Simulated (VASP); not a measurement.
# Which native defect does GePd form most easily?, part 3 of 3

Which native defect is cheapest in GePd, and how does that change with the growth condition? The start is a cell from a database of measured crystal structures.

VASP 6.6.1, plane waves and PAW; the level of theory is named at each step.

So far, formation energy of the neutral defect (eV): step 7 (this defect's formation energies, 31 atoms, defect vacancy, element Pd) 1.71; step 9 (energies of this defect, 31 atoms, defect vacancy, element Ge) 1.58; step 11 (this defect's formation energies, 32 atoms, defect substitution, element Ge) 1.03.

## (12) Relaxing the defect, 32 atoms, defect Ge on the Pd site (continued)

Step by step:

| step | energy less that of the first step (eV) | largest force (eV/Å) |
| --- | --- | --- |
| 1 | 0.0000 | 0.9618 |
| 2 | -0.1340 | 0.5277 |
| 3 | -0.1993 | 0.3497 |
| 4 | -0.2211 | 0.1810 |
| 5 | -0.2309 | 0.1448 |
| 6 | -0.2358 | 0.0712 |
| 7 | -0.2373 | 0.0539 |
| 8 | -0.2373 | 0.0556 |
| 9 | -0.2389 | 0.0358 |
| 10 | -0.2391 | 0.0332 |
| 11 | -0.2392 | 0.0595 |
| 12 | -0.2392 | 0.0393 |
| 13 | -0.2392 | 0.0499 |
| 14 | -0.2392 | 0.0406 |
| 15 | -0.2400 | 0.0291 |

The atoms that moved most (Å):

| atom | dx | dy | dz | length |
| --- | --- | --- | --- | --- |
| Ge10 | -0.061 | -0.074 | 0.035 | 0.102 |
| Ge12 | -0.061 | 0.074 | 0.035 | 0.102 |
| Ge14 | 0.084 | 0.000 | 0.048 | 0.096 |
| Ge3 | -0.031 | 0.000 | -0.082 | 0.088 |
| Ge6 | -0.017 | -0.050 | -0.050 | 0.073 |
| Ge8 | -0.017 | 0.050 | -0.050 | 0.073 |
| Pd30 | -0.027 | 0.000 | -0.041 | 0.049 |
| Pd22 | 0.016 | 0.026 | -0.030 | 0.043 |

The relaxed structure:

```xyz
32
Lattice="-5.7353 3.5541 6.2096 5.7353 -3.5541 6.2096 5.7353 3.5541 -6.2096" Properties=species:S:1:pos:R:3 pbc="T T T"
Ge    2.8534    2.6656    1.9311
Ge    1.8340    2.6656    5.7269
Ge    1.7731    2.6656   -0.5809
Ge    1.8144   -0.8885    5.7461
Ge   -3.9015    2.6656    5.6898
Ge    3.9148    0.8381    0.4484
Ge    3.9174    0.8743    6.7121
Ge    3.9148    4.4930    0.4484
Ge    9.6527    0.9027    0.5025
Ge    1.0026    0.8145    2.6406
Ge    1.0591    0.8930    8.8181
Ge    1.0026    4.5166    2.6406
Ge    6.7944    0.8841    2.6085
Ge    4.7550    2.6656    3.6513
Ge    4.6827    2.6656   -2.6099
Ge    4.6759   -0.8885    3.5875
Ge   -1.0700    2.6656    3.6077
Pd    8.5685   -0.8885    1.9200
Pd    2.8137   -0.8885    1.9307
Pd    2.8392   -0.8885    8.1408
Pd    2.9019    0.8630    4.3007
Pd   -2.8221    4.4682    4.2515
Pd    2.9019    4.4681    4.3007
Pd    2.9133    4.4170   -1.9580
Pd    0.0520    0.9008    5.0440
Pd    5.7710   -2.6521    5.0482
Pd    5.7873    0.8763   -1.1656
Pd    5.7710    0.8750    5.0482
Pd    5.7049    2.6656    1.2039
Pd   -0.0566    6.2197    1.1353
Pd   -0.0433    2.6656    7.3827
Pd   -0.0133    2.6656    1.2010
```

The run ended after 15 ionic steps, 0.240 eV below its first step, once the forces on the free atoms met EDIFFG = -0.03.

The 6 first neighbours (Ge) lie 2.56 Å from the site on average (2.48 to 2.64) in the perfect crystal and 2.65 Å on average from the atom on it after the relaxation (+3.3 %, spread from 2.56 to 2.73 Å).

## (13) Energies of this defect, 32 atoms, defect substitution, element Pd

This step: point defect, PBEsol; plane waves and PAW (VASP 6.6.1).

Derived from the runs above.

E_f is E(defect cell) less E(perfect cell), corrected for the atoms exchanged with their references.

References, in eV an atom: Ge -4.890 (crystal Fd-3m) and Pd -5.973 (crystal Fm-3m). They were run at the supercell's cutoff and functional, without U, and count both elements from their own phases.

The formation energy is 2.444 eV, and the largest move of an atom 0.10 Å.

## (14) The defect cell, 33 atoms, defect interstitial Pd

This step: PBEsol; plane waves and PAW (Pd, Ge) (VASP 6.6.1).

System of this step: Ge16Pd17. The cell holds 33 atoms: 17 Pd and 16 Ge. Its edges and angles: a = 9.170 Å, b = 9.170 Å, c = 9.170 Å, α = 102.6°, β = 134.4°, γ = 94.8°. It derives from GePd. Nearest the centre at fractional (0.167, 0.167, 0.250): Pd17 at 0.00 Å, Ge19 at 2.08 Å, Ge21 at 2.08 Å, Ge26 at 2.12 Å, Pd10 at 2.20 Å, Pd16 at 2.39 Å, Pd14 at 2.39 Å, Ge22 at 2.50 Å.

The input, INCAR:

```
SYSTEM = Ge16Pd17
PREC = Normal
ENCUT = 300
EDIFF = 1E-05
NELM = 120
ISMEAR = 1
SIGMA = 0.2
LREAL = Auto
ALGO = Fast
GGA = PS
LORBIT = 11
LWAVE = .FALSE.
LCHARG = .TRUE.
KPAR = 4
NCORE = 2
IBRION = 2
NSW = 50
ISIF = 2
EDIFFG = -0.03
POTIM = 0.4
MAXMIX = 40
ISYM = 2
```

The input, POSCAR:

```
Ge16Pd17
1.0
   -5.7353034346      3.5540955069      6.2095534371
    5.7353034346     -3.5540955069      6.2095534371
    5.7353034346      3.5540955069     -6.2095534371
Pd Ge
17 16
Direct
    0.5302658300      0.4027106600      0.6224448300
    0.0302658300      0.9027106600      0.6224448300
    0.0302658300      0.4027106600      0.1224448300
    0.5302658300      0.9027106600      0.1224448300
    0.4697341700      0.5972893400      0.3775551700
    0.9697341700      0.0972893400      0.3775551700
    0.9697341700      0.5972893400      0.8775551700
    0.4697341700      0.0972893400      0.8775551700
    0.5302658300      0.4078209900      0.1275551700
    0.0302658300      0.9078209900      0.1275551700
    0.0302658300      0.4078209900      0.6275551700
    0.5302658300      0.9078209900      0.6275551700
    0.4697341700      0.5921790100      0.8724448300
    0.9697341700      0.0921790100      0.8724448300
    0.9697341700      0.5921790100      0.3724448300
    0.4697341700      0.0921790100      0.3724448300
    0.1666666700      0.1666666700      0.2500000000
    0.8348414800      0.6170934000      0.5322519200
    0.3348414800      0.1170934000      0.5322519200
    0.3348414800      0.6170934000      0.0322519200
    0.8348414800      0.1170934000      0.0322519200
    0.1651585200      0.3829066000      0.4677480800
    0.6651585200      0.8829066000      0.4677480800
    0.6651585200      0.3829066000      0.9677480800
    0.1651585200      0.8829066000      0.9677480800
    0.3348414800      0.3025895600      0.2177480800
    0.8348414800      0.8025895600      0.2177480800
    0.8348414800      0.3025895600      0.7177480800
    0.3348414800      0.8025895600      0.7177480800
    0.6651585200      0.6974104400      0.7822519200
    0.1651585200      0.1974104400      0.7822519200
    0.1651585200      0.6974104400      0.2822519200
    0.6651585200      0.1974104400      0.2822519200
```

The input, KPOINTS:

```
Automatic mesh
0
Gamma
4 4 4
0 0 0
```

PAW data sets: Pd and Ge (PBE family, release 64).

Launch:

```sh
mpirun -np 8 vasp_std
```

Elapsed: 16 min, on 8 MPI ranks of Intel Xeon 6975P-C (Granite Rapids), shared host; peak memory 3.1 GiB; 2.1 h of CPU time.

The run ended after 23 ionic steps, 4.845 eV below its first step, once the forces on the free atoms met EDIFFG = -0.03.

After the relaxation Pd lies 0.36 Å from the centre of its site, and its nearest atoms are 4 Ge and 3 Pd at 2.34 to 2.65 Å.

## (15) This defect's formation energies, 33 atoms, defect interstitial

This step: point defect, PBEsol; plane waves and PAW (VASP 6.6.1).

Derived from the runs above.

E_f is E(defect cell) less E(perfect cell), corrected for the atoms exchanged with their references.

References, in eV an atom: Ge -4.890 (crystal Fd-3m) and Pd -5.973 (crystal Fm-3m). They were run at the supercell's cutoff and functional, without U, and count both elements from their own phases.

The formation energy is 1.091 eV, and the largest move of an atom 0.36 Å.

## (16) All defects in both limits

This step: native point defects, PBEsol; plane waves and PAW (VASP 6.6.1).

No new run; the numbers come from the runs before.

Neutral cells; the limits come from the host's formation enthalpy alone. Formation energies:

| defect | charge | formation energy, Pd-rich (eV) | formation energy, Ge-rich (eV) |
| --- | --- | --- | --- |
| Pd vacancy | 0 | 1.705 | 0.662 |
| Ge vacancy | 0 | 0.535 | 1.577 |
| Pd on the Ge site | 0 | -0.011 | 2.074 |
| Ge on the Pd site | 0 | 3.487 | 1.402 |
| interstitial Pd | 0 | 1.091 | 2.133 |

## (17) Summary of results

```json
{
 "host formation enthalpy": "-0.521 eV/atom"
}
```

What this shows: In the Pd-rich limit the cheapest defect is the Pd on the Ge site, at -0.01 eV, which is zero within the error of this cell. In the Ge-rich limit the cheapest defect is the Pd vacancy, at 0.66 eV. The supercell of 32 atoms is small. Potential shifts are not applied, only the charges listed were run, and a negative energy means that the Fermi level can't reach that place or the limit lies outside the host's range, or that the host's structure gives way. Each defect was run on one site, no other kinds were tried, and all belong to one structure, the phase of space group Pnma. The limits are set by the pure elements; where other compounds of the two lie between, the true range is narrower and the order of defects can differ.

[Lines on the potential files, build, host, timing and source positions are cut from VASP's logs without a mark.]

[Logs are printed without paths, hosts, clocks, repeated set-up lines and the standing remarks that a program may print on its own settings, such as how far it seeks lower states.]

[Hosts, paths, dates, database ids (printed as entryN), source tags and the programs' standing remarks are cut or masked in the printed files.]

[In band tables of VASP the shares of atoms and orbitals are scaled to a sum of 1 inside the atoms' spheres.]

[Runs that stopped without an error message from VASP are left out.]
